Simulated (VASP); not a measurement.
# LiHF2 in VASP: notebook

LiHF2 is run at these levels: LDA; tasks: single point, relaxation of the atoms.

Everything below comes from runs of VASP 6.6.1. Logs are shortened: lines on timing, memory, paths and dates and some standing lists are left out, and cuts for length are marked.

## Step 1: The cell of the first run

It takes space group R-3m (No. 166, trigonal). The conventional cell has a = 2.883 Å, b = 2.883 Å, c = 13.083 Å, α = 90.00°, β = 90.00°, γ = 120.00°. Within 2.6 Å of Li (site symmetry -3m) lie 6 F at 1.96 Å. H (site symmetry -3m) has 2 F at 1.14 Å within 1.5 Å. Within 1.5 Å of F (site symmetry 3m) lie 1 H at 1.14 Å.

## Step 2: Single point, LDA (strain zz of +0.005, then relaxed in part)

File INCAR:

```
SYSTEM = LiHF2
PREC     = Accurate       ! precision mode
ENCUT    = 520            ! plane-wave cutoff, eV
EDIFF    = 1E-6           ! SCF threshold, eV
ISMEAR   = 0              ! smearing method
SIGMA    = 0.01           ! smearing width, eV
LREAL    = .FALSE.        ! projectors in reciprocal space
LASPH    = .TRUE.         ! aspherical terms in the spheres
NELM     = 80             ! most SCF steps
ALGO     = Normal         ! electronic algorithm
ISIF     = 2              ! what is computed and relaxed
LWAVE    = .FALSE.        ! write WAVECAR
LCHARG   = .FALSE.        ! write CHGCAR
GGA      = CA             ! functional
NBANDS   = 17             ! bands
```

File KPOINTS:

```
regular mesh
0
G
  6 6 6
  0 0 0
```

File POSCAR:

```
LiHF2
1.0
    1.4415446583      0.8322761966      4.3610876706
   -1.4415446583      0.8322761966      4.3610876706
    0.0000000000     -1.6645523929      4.3610876706
Li H F
1 1 2
Direct
    0.0000000000      0.0000000000      0.0000000000
    0.5000000000      0.5000000000      0.5000000000
    0.4129480503      0.4129480503      0.4129480503
    0.5870519497      0.5870519497      0.5870519497
```

Potentials or basis: VASP PAW LDA potentials, release 64 (Li_sv, H, F).

Run with:

```console
$ cat potpaw_LDA.64/Li_sv/POTCAR potpaw_LDA.64/H/POTCAR potpaw_LDA.64/F/POTCAR > POTCAR
$ mpirun -np 1 vasp_std > vasp.out
```

OUTCAR:

```text
SYSTEM = LiHF2
   PREC = Accurate
   ENCUT = 520
   EDIFF = 1E-6
   ISMEAR = 0
   LREAL = .FALSE.
   LASPH = .TRUE.
   NELM = 80
   ISIF = 2
   GGA = CA

 ion  position               nearest neighbor table
   1  0.000  0.000  0.000-   4 1.96   4 1.96   3 1.96   3 1.96   4 1.96   3 1.96
   2  0.500  0.500  0.500-   3 1.14   4 1.14
   3  0.413  0.413  0.413-   2 1.14   1 1.96   1 1.96   1 1.96
   4  0.587  0.587  0.587-   2 1.14   1 1.96   1 1.96   1 1.96

  LATTYP: Found a trigonal (rhomboedric) cell.
 ALAT       =     4.6679567629
 COS(alpha) =     0.8092640536

  Lattice vectors:

 A1 = (   1.4415446583,   0.8322761966,   4.3610876706)
 A2 = (  -1.4415446583,   0.8322761966,   4.3610876706)
 A3 = (   0.0000000000,  -1.6645523929,   4.3610876706)

Analysis of symmetry for initial positions (statically):
=====================================================================
 Subroutine PRICEL returns:
 Original cell was already a primitive cell.

 Routine SETGRP: Setting up the symmetry group for a
 trigonal (rhombohedral) supercell.

 Subroutine GETGRP returns: Found 12 space group operations
 (whereof 12 operations were pure point group operations)
 out of a pool of 12 trial point group operations.

The static configuration has the point symmetry D_3d.

Analysis of symmetry for dynamics (positions and initial velocities):
=====================================================================
 Subroutine PRICEL returns:
 Original cell was already a primitive cell.

 Routine SETGRP: Setting up the symmetry group for a
 trigonal (rhombohedral) supercell.

 Subroutine GETGRP returns: Found 12 space group operations
 (whereof 12 operations were pure point group operations)
 out of a pool of 12 trial point group operations.

The dynamic configuration has the point symmetry D_3d.

 Subroutine INISYM returns: Found 12 space group operations
 (whereof 12 operations are pure point group operations),
 and found     1 'primitive' translations

----------------------------------------------------------------------------------------

                                     Primitive cell

  volume of cell :      31.3936

  direct lattice vectors                    reciprocal lattice vectors
     1.441544658  0.832276197  4.361087671     0.346850163  0.200254035  0.076433532
    -1.441544658  0.832276197  4.361087671    -0.346850163  0.200254035  0.076433532
     0.000000000 -1.664552393  4.361087671     0.000000000 -0.400508070  0.076433532

  length of vectors
     4.667956763  4.667956763  4.667956763     0.407736188  0.407736188  0.407736188

  position of ions in fractional coordinates (direct lattice)
     0.000000000  0.000000000  0.000000000
     0.500000000  0.500000000  0.500000000
     0.412948050  0.412948050  0.412948050
     0.587051950  0.587051950  0.587051950

  ion indices of the primitive-cell ions
   primitive index   ion index
                 1           1
                 2           2
                 3           3
                 4           4

----------------------------------------------------------------------------------------

 KPOINTS: regular mesh

Automatic generation of k-mesh.
 Grid dimensions read from file:
 generate k-points for:    6    6    6

 Generating k-lattice:

  Cartesian coordinates                     Fractional coordinates (reciprocal lattice)
     0.057808361  0.033375673  0.012738922     0.166666667 -0.000000000  0.000000000
    -0.057808361  0.033375673  0.012738922    -0.000000000  0.166666667  0.000000000
     0.000000000 -0.066751345  0.012738922     0.000000000  0.000000000  0.166666667

  Length of vectors
     0.067956031  0.067956031  0.067956031

  Shift w.r.t. Gamma in fractional coordinates (k-lattice)
     0.000000000  0.000000000  0.000000000

 Subroutine IBZKPT returns following result:
 ===========================================

 Found     32 irreducible k-points:

 Following reciprocal coordinates:
            Coordinates               Weight
  0.000000  0.000000  0.000000      1.000000
[... 45 lines left out ...]
 cond. band min:       5.5022157871   @ k =   0.0000   0.0000   0.0000
 fundamental gap:      8.1794625455
 Fermi energy:        -2.5409294344

 k-point     1 :       0.0000    0.0000    0.0000
  band No.  band energies     occupation
      1     -41.9467      2.00000
      2     -23.5359      2.00000
      3     -22.0075      2.00000
      4      -8.5804      2.00000
      5      -3.0701      2.00000
      6      -3.0701      2.00000
[... 9 lines left out ...]
     16      21.5123      0.00000
     17      21.5123      0.00000

 k-point     2 :       0.1667    0.0000    0.0000
  band No.  band energies     occupation
      1     -41.9355      2.00000
      2     -23.4430      2.00000
      3     -21.9574      2.00000
      4      -8.4410      2.00000
      5      -3.8066      2.00000
      6      -3.3255      2.00000
[... 9 lines left out ...]
     16      17.8587      0.00000
     17      21.4976      0.00000

 k-point     3 :       0.3333    0.0000    0.0000
  band No.  band energies     occupation
      1     -41.9131      2.00000
      2     -23.2467      2.00000
      3     -21.8587      2.00000
      4      -8.1619      2.00000
      5      -4.9276      2.00000
      6      -4.0547      2.00000
[... 9 lines left out ...]
     16      17.3666      0.00000
     17      20.5650      0.00000

 k-point     4 :       0.5000    0.0000    0.0000
  band No.  band energies     occupation
      1     -41.9019      2.00000
      2     -23.1424      2.00000
      3     -21.8109      2.00000
      4      -8.0287      2.00000
      5      -5.4110      2.00000
      6      -4.3737      2.00000
[... 9 lines left out ...]
     16      17.2884      0.00000
     17      19.0153      0.00000
[... 343 lines left out ...]
      1     -41.9019      2.00000
      2     -23.0967      2.00000
      3     -21.8725      2.00000
      4      -7.8623      2.00000
      5      -4.9832      2.00000
      6      -4.6354      2.00000
[... 9 lines left out ...]
     16      17.0402      0.00000
     17      21.2034      0.00000

 k-point    23 :       0.5000    0.5000    0.1667
  band No.  band energies     occupation
      1     -41.9130      2.00000
      2     -23.0614      2.00000
      3     -22.1078      2.00000
      4      -7.4284      2.00000
      5      -5.1247      2.00000
      6      -4.2667      2.00000
[... 9 lines left out ...]
     16      17.1967      0.00000
     17      21.1410      0.00000

 k-point    24 :      -0.3333    0.5000    0.1667
  band No.  band energies     occupation
      1     -41.9019      2.00000
      2     -22.9971      2.00000
      3     -22.0043      2.00000
      4      -7.4902      2.00000
      5      -5.1932      2.00000
      6      -4.5546      2.00000
[... 9 lines left out ...]
     16      17.2216      0.00000
     17      20.1372      0.00000

 [... further k-points ...]

------------------------ aborting loop because EDIFF is reached ----------------------------------------

  FORCE on cell =-STRESS in cart. coord.  units (eV):
  Direction    XX          YY          ZZ          XY          YZ          ZX
  --------------------------------------------------------------------------------------
  -------------------------------------------------------------------------------------
  Total       -0.1443488     -0.1443488     -0.1696137      0.0000000     -0.0000000     -0.0000000
  in kB       -7.3668528     -7.3668528     -8.6562526      0.0000000     -0.0000000     -0.0000000
  external PRESSURE =      -7.7966527 kB  Pullay stress =       0.0000000 kB

 VOLUME and BASIS-vectors are now :
 -----------------------------------------------------------------------------
  energy-cutoff  :      520.00
  volume of cell :       31.39
      direct lattice vectors                 reciprocal lattice vectors
     1.441544658  0.832276197  4.361087671     0.346850163  0.200254035  0.076433532
    -1.441544658  0.832276197  4.361087671    -0.346850163  0.200254035  0.076433532
     0.000000000 -1.664552393  4.361087671     0.000000000 -0.400508070  0.076433532

 POSITION                                       TOTAL-FORCE (eV/Angst)
 -----------------------------------------------------------------------------------
      0.00000      0.00000      0.00000         0.000000      0.000000      0.000000
      0.00000      0.00000      6.54163         0.000000      0.000000     -0.000000
      0.00000      0.00000      5.40271         0.000000     -0.000000     -0.095123
      0.00000      0.00000      7.68056         0.000000      0.000000      0.095123
 -----------------------------------------------------------------------------------
    total drift:                               -0.000000      0.000000     -0.000000

  FREE ENERGIE OF THE ION-ELECTRON SYSTEM (eV)
  ---------------------------------------------------
  free  energy   TOTEN  =       -19.8194852597 eV

  energy  without entropy=      -19.8194852597  energy(sigma->0) =      -19.81948526
```

Wall time 27 s (1 thread of AMD EPYC 7R13 (Zen 3), shared host); peak memory 0.13 GiB.

Results:

```
Free energy            : -19.8195 eV
Largest force          : 0.095 eV/Å
Band gap on the k mesh : 8.18 eV (least direct gap 8.39 eV)
```

Forces in eV/Å, atoms in the order of the input:
```
Li   0.000  0.000  0.000
H    0.000  0.000  0.000
F    0.000  0.000 -0.095
F    0.000  0.000  0.095
```

Levels at points of the mesh, in eV from the valence-band top:
| k point | band 5 | band 6 | band 7 | band 8 | band 9 | band 10 | band 11 | band 12 | band 13 | band 14 |
| --- | --- | --- | --- | --- | --- | --- | --- | --- | --- | --- |
| (0.00, 0.00, 0.00) | -0.39 | -0.39 | -0.36 | -0.21 | -0.21 | 8.18 | 12.91 | 17.04 | 18.53 | 20.30 |
| (0.50, 0.00, 0.00) | -2.73 | -1.70 | -0.82 | -0.65 | -0.61 | 11.64 | 13.64 | 16.42 | 18.09 | 18.15 |
| (0.50, 0.50, 0.00) | -2.89 | -1.74 | -1.24 | -1.21 | -0.17 | 13.53 | 14.15 | 14.22 | 16.37 | 18.81 |
| (0.50, 0.50, 0.50) | -2.01 | -0.59 | -0.59 | 0.00 | 0.00 | 9.05 | 12.55 | 15.75 | 19.92 | 19.92 |

Caveat: the k points lie up to 0.43 Å⁻¹ apart; the cell differs from its parent crystal (strain zz of +0.005, then relaxed in part); the cutoff is under 1.25 times the usual one of these potentials, so pressure, stress and relaxed cells hold a basis-set (Pulay) error.

## Step 3: Single point, LDA (strain xx of -0.005, then relaxed in part)

File INCAR:

```
ALGO = Normal
EDIFF = 1E-6
ENCUT = 520
ISIF = 2
ISMEAR = 0
LASPH = T
LCHARG = F
LREAL = F
LWAVE = F
NBANDS = 17
NELM = 80
PREC = Accurate
SIGMA = 0.01
```

File KPOINTS:

```
k-points
0
Gamma
  6 6 6
```

File POSCAR:

```
LiHF2
1.0
    1.4343369350      0.8322761967      4.3393907170
   -1.4343369350      0.8322761967      4.3393907170
    0.0000000000     -1.6645523928      4.3393907171
Li H F
1 1 2
Direct
    0.0000000000      0.0000000000      0.0000000000
    0.5000000000      0.5000000000      0.5000000000
    0.4126263415      0.4126263415      0.4127930509
    0.5873736585      0.5873736585      0.5872069491
```

Potentials or basis: VASP PAW LDA potentials, release 64 (Li_sv, H, F).

Run with:

```console
$ cat potpaw_LDA.64/Li_sv/POTCAR potpaw_LDA.64/H/POTCAR potpaw_LDA.64/F/POTCAR > POTCAR
$ mpirun -np 1 vasp_std > vasp.out
```

Wall time 55 s (1 thread of AMD EPYC 7R13 (Zen 3), shared host); peak memory 0.14 GiB.

Results (log left out):

- Free energy: -19.8197 eV
- Largest force: 0.095 eV/Å
- Band gap on the k mesh: 8.23 eV (least direct gap 8.44 eV)

Forces on the atoms (eV/Å):
```
Li   0.000  0.000  0.000
H    0.000  0.000  0.000
F    0.000 -0.001 -0.095
F    0.000  0.001  0.095
```

Levels at points of the mesh, in eV from the valence-band top:
```tsv
k point	band 5	band 6	band 7	band 8	band 9	band 10	band 11	band 12	band 13	band 14
(0.00, 0.00, 0.00)	-0.41	-0.40	-0.35	-0.23	-0.22	8.23	12.96	17.20	18.63	20.32
(0.50, 0.00, 0.00)	-2.77	-1.72	-0.85	-0.66	-0.61	11.71	13.67	16.52	18.19	18.29
(0.50, 0.50, 0.00)	-2.93	-1.76	-1.25	-1.23	-0.17	13.53	14.21	14.34	16.44	18.92
(0.00, 0.00, 0.50)	-2.77	-1.72	-0.83	-0.64	-0.60	11.71	13.64	16.50	18.20	18.26
(0.50, 0.00, 0.50)	-2.93	-1.76	-1.28	-1.22	-0.18	13.56	14.21	14.33	16.42	18.96
(0.50, 0.50, 0.50)	-2.03	-0.61	-0.60	-0.01	0.00	9.08	12.67	15.80	19.93	20.03
```

Caveat: the k points lie up to 0.43 Å⁻¹ apart; the cell differs from its parent crystal (strain xx of -0.005, then relaxed in part); the cutoff is under 1.25 times the usual one of these potentials, so pressure, stress and relaxed cells hold a basis-set (Pulay) error.

## Step 4: Relaxation of the atoms, LDA (strain zz of +0.005)

File INCAR:

```
SYSTEM = LiHF2
ALGO     = Normal         ! electronic algorithm
EDIFF    = 1E-7           ! SCF threshold, eV
EDIFFG   = -0.002         ! ionic threshold
ENCUT    = 520            ! plane-wave cutoff, eV
GGA      = CA             ! functional
IBRION   = 2              ! ionic algorithm
ISIF     = 2              ! what is computed and relaxed
ISMEAR   = 0              ! smearing method
LASPH    = .TRUE.         ! aspherical terms in the spheres
LCHARG   = .FALSE.        ! write CHGCAR
LREAL    = .FALSE.        ! projectors in reciprocal space
LWAVE    = .FALSE.        ! write WAVECAR
NELM     = 80             ! most SCF steps
NSW      = 50             ! ionic steps
PREC     = Accurate       ! precision mode
SIGMA    = 0.01           ! smearing width, eV
```

File KPOINTS:

```
k-points
0
G
  6 6 6
  0 0 0
```

File POSCAR:

```
LiHF2
1.0
    1.4415446583      0.8322761967      4.3610876706
   -1.4415446583      0.8322761967      4.3610876706
    0.0000000000     -1.6645523928      4.3610876706
Li H F
1 1 2
Direct
    0.0000000000      0.0000000000      0.0000000000
    0.5000000000      0.5000000000      0.5000000000
    0.4126545193      0.4126545193      0.4126545193
    0.5873454807      0.5873454807      0.5873454807
```

Run with:

```console
$ cat potpaw_LDA.64/Li_sv/POTCAR potpaw_LDA.64/H/POTCAR potpaw_LDA.64/F/POTCAR > POTCAR
$ mpirun -np 1 vasp_std > vasp.out
```

Wall time 39 s (1 thread of AMD EPYC 7R13 (Zen 3), shared host); peak memory 0.13 GiB.

Results (log left out):

- Free energy: -19.8198 eV
- Energy gained by relaxing: 0.0 meV/atom
- Ionic steps: 3
- Band gap on the k mesh: 8.17 eV (least direct gap 8.38 eV)

Final structure:
```cif
data_structure
_symmetry_space_group_name_H-M 'P 1'
_symmetry_Int_Tables_number 1
_cell_length_a 4.6680
_cell_length_b 4.6680
_cell_length_c 4.6680
_cell_angle_alpha 35.976
_cell_angle_beta 35.976
_cell_angle_gamma 35.976
_cell_volume 31.39
loop_
_atom_site_label
_atom_site_type_symbol
_atom_site_fract_x
_atom_site_fract_y
_atom_site_fract_z
_atom_site_occupancy
Li1 Li 0.00000 0.00000 0.00000 1
H1 H 0.50000 0.50000 0.50000 1
F1 F 0.41273 0.41273 0.41273 1
F2 F 0.58727 0.58727 0.58727 1
```

Levels at points of the mesh, in eV from the valence-band top:
```csv
k point,band 5,band 6,band 7,band 8,band 9,band 10,band 11,band 12,band 13
"(0.00, 0.00, 0.00)",-0.39,-0.39,-0.36,-0.21,-0.21,8.17,12.91,17.04,18.50
"(0.50, 0.00, 0.00)",-2.73,-1.69,-0.82,-0.64,-0.61,11.63,13.62,16.44,18.02
"(0.50, 0.50, 0.00)",-2.88,-1.74,-1.24,-1.21,-0.17,13.51,14.12,14.24,16.35
"(0.50, 0.50, 0.50)",-2.02,-0.59,-0.59,0.00,0.00,9.04,12.57,15.68,19.93
```

Caveat: the k points lie up to 0.43 Å⁻¹ apart; the cell differs from its parent crystal (strain zz of +0.005); the cutoff is under 1.25 times the usual one of these potentials, so pressure, stress and relaxed cells hold a basis-set (Pulay) error. A k mesh can miss the band edges.

## Step 5: Relaxation of the atoms, LDA (strain xx of -0.005)

File INCAR:

```
SYSTEM = LiHF2
  ALGO = Normal
  EDIFF = 1E-6
  EDIFFG = -0.002
  ENCUT = 520
  GGA = CA
  IBRION = 2
  ISIF = 2
  ISMEAR = 0
  LASPH = .TRUE.
  LCHARG = .FALSE.
  LREAL = .FALSE.
  LWAVE = .FALSE.
  NELM = 100
  NSW = 50
  PREC = Accurate
  SIGMA = 0.01
```

KPOINTS is that of step 4.

File POSCAR:

```
LiHF2
1.0
    1.4343369350      0.8322761967      4.3393907170
   -1.4343369350      0.8322761967      4.3393907170
    0.0000000000     -1.6645523928      4.3393907171
Li H F
1 1 2
Direct
    0.0000000000      0.0000000000      0.0000000000
    0.5000000000      0.5000000000      0.5000000000
    0.4126545193      0.4126545193      0.4126545193
    0.5873454807      0.5873454807      0.5873454807
```

Run with:

```console
$ cat potpaw_LDA.64/Li_sv/POTCAR potpaw_LDA.64/H/POTCAR potpaw_LDA.64/F/POTCAR > POTCAR
$ mpirun -np 1 vasp_std > vasp.out
```

It took 82 s on 1 thread of AMD EPYC 7R13 (Zen 3), shared host; peak memory 0.14 GiB.

It converged, with:

```
Free energy               : -19.8199 eV
Energy gained by relaxing : 0.1 meV/atom
Ionic steps               : 3
Band gap on the k mesh    : 8.21 eV (least direct gap 8.43 eV)
```

The path:
```csv
step,energy change (eV),largest force (eV/Å),pressure (GPa)
1,0.0000,0.0826,0.04
2,-0.0001,0.0477,-0.24
3,-0.0002,0.0014,-0.14
```

Final structure:
```cif
data_structure
_symmetry_space_group_name_H-M 'P 1'
_symmetry_Int_Tables_number 1
_cell_length_a 4.6455
_cell_length_b 4.6455
_cell_length_c 4.6477
_cell_angle_alpha 36.100
_cell_angle_beta 36.100
_cell_angle_gamma 35.969
_cell_volume 31.08
loop_
_atom_site_label
_atom_site_type_symbol
_atom_site_fract_x
_atom_site_fract_y
_atom_site_fract_z
_atom_site_occupancy
Li1 Li 0.00000 0.00000 0.00000 1
H1 H 0.50000 0.50000 0.50000 1
F1 F 0.41245 0.41245 0.41248 1
F2 F 0.58755 0.58755 0.58752 1
```

Levels at points of the mesh, in eV from the valence-band top:
```tsv
k point	band 7	band 8	band 9	band 10	band 11	band 12
(0.00, 0.00, 0.00)	-0.34	-0.23	-0.22	8.21	12.97	17.20
(0.50, 0.00, 0.00)	-0.86	-0.66	-0.61	11.69	13.65	16.54
(0.50, 0.50, 0.00)	-1.25	-1.22	-0.17	13.51	14.18	14.37
(0.00, 0.00, 0.50)	-0.83	-0.64	-0.60	11.70	13.61	16.52
(0.50, 0.00, 0.50)	-1.28	-1.21	-0.18	13.54	14.18	14.36
(0.50, 0.50, 0.50)	-0.60	-0.01	0.00	9.07	12.69	15.73
```

Caveat: the k points lie up to 0.43 Å⁻¹ apart; the cell differs from its parent crystal (strain xx of -0.005); the cutoff is under 1.25 times the usual one of these potentials, so pressure, stress and relaxed cells hold a basis-set (Pulay) error.

## Step 6: Overview

```csv
task,cell,gap on the mesh (eV),largest force (eV/Å)
single point,"a = 4.668 Å, angles 36.0°, 4 atoms",8.18,0.10
single point,"a = 4.645, b = 4.645, c = 4.648 Å, angles 36.1, 36.1, 36.0°, 4 atoms",8.23,0.10
relaxation of the atoms,"atoms relaxed from a = 4.668 Å, angles 36.0°, 4 atoms",8.17,-
relaxation of the atoms,"atoms relaxed from a = 4.645, b = 4.645, c = 4.648 Å, angles 36.1, 36.1, 36.0°, 4 atoms",8.21,-
```

Alike in all rows: level LDA; potentials or basis VASP PAW LDA potentials, release 64 (Li_sv, H, F); no spin polarisation; k mesh 6 × 6 × 6; cutoff (eV) 520; smearing gaussian 0.01 eV.

Caveats: all runs use coarse meshes; the cutoff is under 1.25 times the usual one of these potentials, so pressure, stress and relaxed cells hold a basis-set (Pulay) error.

Absolute energies hang on the potentials; compare differences alone.
